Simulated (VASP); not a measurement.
# ZrV2 (Fd-3m) in VASP: a series of runs

ZrV2 is run at these levels: r2SCAN; tasks: single point.

All numbers are computed with VASP 6.6.1; they aren't measurements. Logs are shortened: lines on timing, memory, paths and dates and some standing lists are left out, and cuts for length are marked.

### Step 1. The cell of the first run

Symmetry: Fd-3m, No. 227, cubic system. Conventional cell: a = 7.419 Å, b = 7.419 Å, c = 7.419 Å, α = 90.00°, β = 90.00°, γ = 90.00°. Within 3.5 Å of V (site symmetry -3m) lie 6 V at 2.62 Å and 6 Zr at 3.08 Å. Zr (site symmetry -43m) has 12 V at 3.08 Å and 4 Zr at 3.21 Å within 4.0 Å.

### Step 2. Single point, r2SCAN, collinear spin, zero start

File POSCAR:

```
ZrV2
1.0
    0.0000000000      3.7095000000      3.7095000000
    3.7095000000      0.0000000000      3.7095000000
    3.7095000000      3.7095000000      0.0000000000
V Zr
4 2
Direct
    0.1250000000      0.1250000000      0.1250000000
    0.6250000000      0.1250000000      0.1250000000
    0.1250000000      0.1250000000      0.6250000000
    0.1250000000      0.6250000000      0.1250000000
    0.5000000000      0.5000000000      0.5000000000
    0.7500000000      0.7500000000      0.7500000000
```

File INCAR.step1:

```
ALGO     = Normal         # electronic algorithm
EDIFF    = 1E-4           # SCF threshold, eV
ENCUT    = 520            # plane-wave cutoff, eV
GGA      = PE             # functional
ISMEAR   = -1             # smearing method
ISPIN    = 2              # spin polarisation
LASPH    = T              # aspherical terms in the spheres
LCHARG   = F              # write CHGCAR
LMAXMIX  = 4              # l up to which the mixer works
LREAL    = F              # projectors in reciprocal space
LWAVE    = T              # write WAVECAR
MAGMOM   = 0 0 0 0 0 0    # initial moments
NBANDS   = 51             # bands
NELM     = 150            # most SCF steps
NUPDOWN  = 0.0            # fixed moment
PREC     = Accurate       # precision mode
SIGMA    = 0.1            # smearing width, eV
```

File INCAR.step2:

```
ALGO     = Normal         # electronic algorithm
EDIFF    = 1E-7           # SCF threshold, eV
ENCUT    = 520            # plane-wave cutoff, eV
ISIF     = 2              # what is computed and relaxed
ISMEAR   = -1             # smearing method
ISPIN    = 2              # spin polarisation
ISTART   = 1            
LASPH    = T              # aspherical terms in the spheres
LCHARG   = F              # write CHGCAR
LMAXMIX  = 4              # l up to which the mixer works
LMIXTAU  = T            
LORBIT   = 11             # projections on sites
LREAL    = F              # projectors in reciprocal space
LWAVE    = F              # write WAVECAR
MAGMOM   = 0 0 0 0 0 0    # initial moments
METAGGA  = R2SCAN         # meta-GGA
NBANDS   = 51             # bands
NELM     = 150            # most SCF steps
NUPDOWN  = 0.0            # fixed moment
PREC     = Accurate       # precision mode
SIGMA    = 0.1            # smearing width, eV
```

File KPOINTS:

```
k-points
0
Gamma
  5 5 5
```

Potentials or basis: VASP PAW PBE potentials, release 64 (V_sv, Zr_sv).

Run with:

```console
cat potpaw_PBE.64/V_sv/POTCAR potpaw_PBE.64/Zr_sv/POTCAR > POTCAR
cp INCAR.step1 INCAR
mpirun -np 1 vasp_std > vasp.out
cp INCAR.step2 INCAR
mpirun -np 1 vasp_std > vasp.out
```

OUTCAR:

```text
EDIFF = 1E-7
   ENCUT = 520
   ISIF = 2
   ISMEAR = -1
   ISPIN = 2
   ISTART = 1
   LASPH = T
   LORBIT = 11
   LREAL = F
   METAGGA = R2SCAN
   NELM = 150
   NUPDOWN = 0.0
   PREC = Accurate

 ion  position               nearest neighbor table
   1  0.125  0.125  0.125-   2 2.62   3 2.62   4 2.62   3 2.62   4 2.62   2 2.62   6 3.08   5 3.08
                             6 3.08   5 3.08   6 3.08   5 3.08
   2  0.625  0.125  0.125-   1 2.62   3 2.62   4 2.62   1 2.62   3 2.62   4 2.62   5 3.08   6 3.08
                             5 3.08   5 3.08   6 3.08   6 3.08
   3  0.125  0.125  0.625-   1 2.62   1 2.62   2 2.62   4 2.62   4 2.62   2 2.62   6 3.08   5 3.08
                             6 3.08   5 3.08   6 3.08   5 3.08
   4  0.125  0.625  0.125-   1 2.62   3 2.62   1 2.62   2 2.62   3 2.62   2 2.62   5 3.08   6 3.08
                             5 3.08   6 3.08   6 3.08   5 3.08
   5  0.500  0.500  0.500-   1 3.08   3 3.08   4 3.08   1 3.08   2 3.08   3 3.08   1 3.08   2 3.08
                             4 3.08   2 3.08   3 3.08   4 3.08   6 3.21   6 3.21   6 3.21   6 3.21
   6  0.750  0.750  0.750-   2 3.08   3 3.08   4 3.08   1 3.08   2 3.08   4 3.08   1 3.08   2 3.08
                             3 3.08   1 3.08   3 3.08   4 3.08   5 3.21   5 3.21   5 3.21   5 3.21

  LATTYP: Found a face centered cubic cell.
 ALAT       =     7.4190000000

  Lattice vectors:

 A1 = (   0.0000000000,   3.7095000000,   3.7095000000)
 A2 = (   3.7095000000,   0.0000000000,   3.7095000000)
 A3 = (   3.7095000000,   3.7095000000,   0.0000000000)

Analysis of symmetry for initial positions (statically):
=====================================================================
 Subroutine PRICEL returns:
 Original cell was already a primitive cell.

 Routine SETGRP: Setting up the symmetry group for a
 face centered cubic supercell.

 Subroutine GETGRP returns: Found 48 space group operations
 (whereof 24 operations were pure point group operations)
 out of a pool of 48 trial point group operations.

The static configuration has the point symmetry T_d .
 The point group associated with its full space group is O_h .

Analysis of symmetry for dynamics (positions and initial velocities):
=====================================================================
 Subroutine PRICEL returns:
 Original cell was already a primitive cell.

 Routine SETGRP: Setting up the symmetry group for a
 face centered cubic supercell.

 Subroutine GETGRP returns: Found 48 space group operations
[... 144 lines left out ...]
  energy-cutoff  :      520.00
  volume of cell :      102.09
 maximum number of plane-waves:      2766
   NGX = 19   NGY = 19   NGZ = 19

 number of electron      75.9999987 magnetization      -0.0000000

 number of electron      75.9999987 magnetization       0.0000000

 Free energy of the ion-electron system (eV)
  ---------------------------------------------------
  ext. energy  EPLUGINS =         0.00000000
  ---------------------------------------------------
  free energy    TOTEN  =      -101.72627467 eV

  energy without entropy =     -101.32464988  energy(sigma->0) =     -101.52546227

 E-fermi :   8.8316     XC(G=0): -13.0215

 val. band max:        8.7987399729   @ k =   0.2000   0.0000   0.0000
 cond. band min:       8.8323506226   @ k =  -0.4000   0.4000   0.0000
 fundamental gap:      0.0336106497
 Fermi energy:         8.8315947968

 spin component 1

 k-point     1 :       0.0000    0.0000    0.0000
  band No.  band energies     occupation
      1     -57.3191      1.00000
      2     -57.1617      1.00000
      3     -57.1617      1.00000
      4     -57.1617      1.00000
      5     -40.7645      1.00000
      6     -40.6668      1.00000
[... 519 lines left out ...]
     49      11.7687      0.00000
     50      12.0088      0.00000
 Fermi energy:         8.8315945402

 spin component 2

 k-point     1 :       0.0000    0.0000    0.0000
  band No.  band energies     occupation
      1     -57.3191      1.00000
      2     -57.1617      1.00000
      3     -57.1617      1.00000
      4     -57.1617      1.00000
      5     -40.7645      1.00000
      6     -40.6668      1.00000
[... 519 lines left out ...]
     49      11.7687      0.00000
     50      12.0088      0.00000
 [bands above 50 left out]

------------------------ aborting loop because EDIFF is reached ----------------------------------------

  FORCE on cell =-STRESS in cart. coord.  units (eV):
  Direction    XX          YY          ZZ          XY          YZ          ZX
  --------------------------------------------------------------------------------------
  -------------------------------------------------------------------------------------
  Total       -2.4254863     -2.4254863     -2.4254863      0.0000000     -0.0000000      0.0000000
  in kB      -38.0656525    -38.0656525    -38.0656525      0.0000000     -0.0000000      0.0000000
  external PRESSURE =     -38.0656525 kB  Pullay stress =       0.0000000 kB

 VOLUME and BASIS-vectors are now :
 -----------------------------------------------------------------------------
  energy-cutoff  :      520.00
  volume of cell :      102.09
      direct lattice vectors                 reciprocal lattice vectors
     0.000000000  3.709500000  3.709500000    -0.134789055  0.134789055  0.134789055
     3.709500000  0.000000000  3.709500000     0.134789055 -0.134789055  0.134789055
     3.709500000  3.709500000  0.000000000     0.134789055  0.134789055 -0.134789055

 POSITION                                       TOTAL-FORCE (eV/Angst)
 -----------------------------------------------------------------------------------
      0.92737      0.92737      0.92737         0.000000     -0.000000     -0.000000
      0.92737      2.78212      2.78212         0.000000     -0.000000     -0.000000
      2.78212      2.78212      0.92737         0.000000     -0.000000     -0.000000
      2.78212      0.92737      2.78212         0.000000     -0.000000     -0.000000
      3.70950      3.70950      3.70950         0.000000      0.000000      0.000000
      5.56425      5.56425      5.56425        -0.000000      0.000000     -0.000000
 -----------------------------------------------------------------------------------
    total drift:                                0.000000     -0.000000      0.000000

  FREE ENERGIE OF THE ION-ELECTRON SYSTEM (eV)
  ---------------------------------------------------
  free  energy   TOTEN  =      -101.7262746730 eV

  energy  without entropy=     -101.3246498763  energy(sigma->0) =     -101.52546227

 total charge

# of ion       s       p       d       tot
------------------------------------------
    1        2.344   6.192   3.029  11.565
    2        2.344   6.192   3.029  11.565
    3        2.344   6.192   3.029  11.565
    4        2.344   6.192   3.029  11.565
    5        2.213   5.984   1.572   9.769
    6        2.213   5.984   1.572   9.769
--------------------------------------------------
tot         13.801  36.735  15.261  65.797

 magnetization (x)

# of ion       s       p       d       tot
------------------------------------------
    1       -0.000  -0.000  -0.000  -0.000
    2       -0.000  -0.000  -0.000  -0.000
    3       -0.000  -0.000  -0.000  -0.000
    4       -0.000  -0.000  -0.000  -0.000
    5        0.000   0.000   0.000   0.000
    6        0.000   0.000   0.000   0.000
--------------------------------------------------
tot         -0.000   0.000  -0.000  -0.000
```

It took 5.1 min on 1 thread of AMD EPYC 9R45 (Zen 5), shared host; peak memory 0.32 GiB.

What came out:

| Item | Value |
| --- | --- |
| Free energy | -101.7263 eV |
| Pressure | -3.8 GPa |
| Net moment | 0.00 μB per cell |
| Valence electrons inside the program's atomic spheres | V 11.56; Zr 9.77 |

Caveat: the cell stands under tension; the PAW data sets were made with another functional, which shifts forces and pressure a little; the total moment is fixed, so each spin has its own Fermi level.

(Continued in part 2 of 2.)
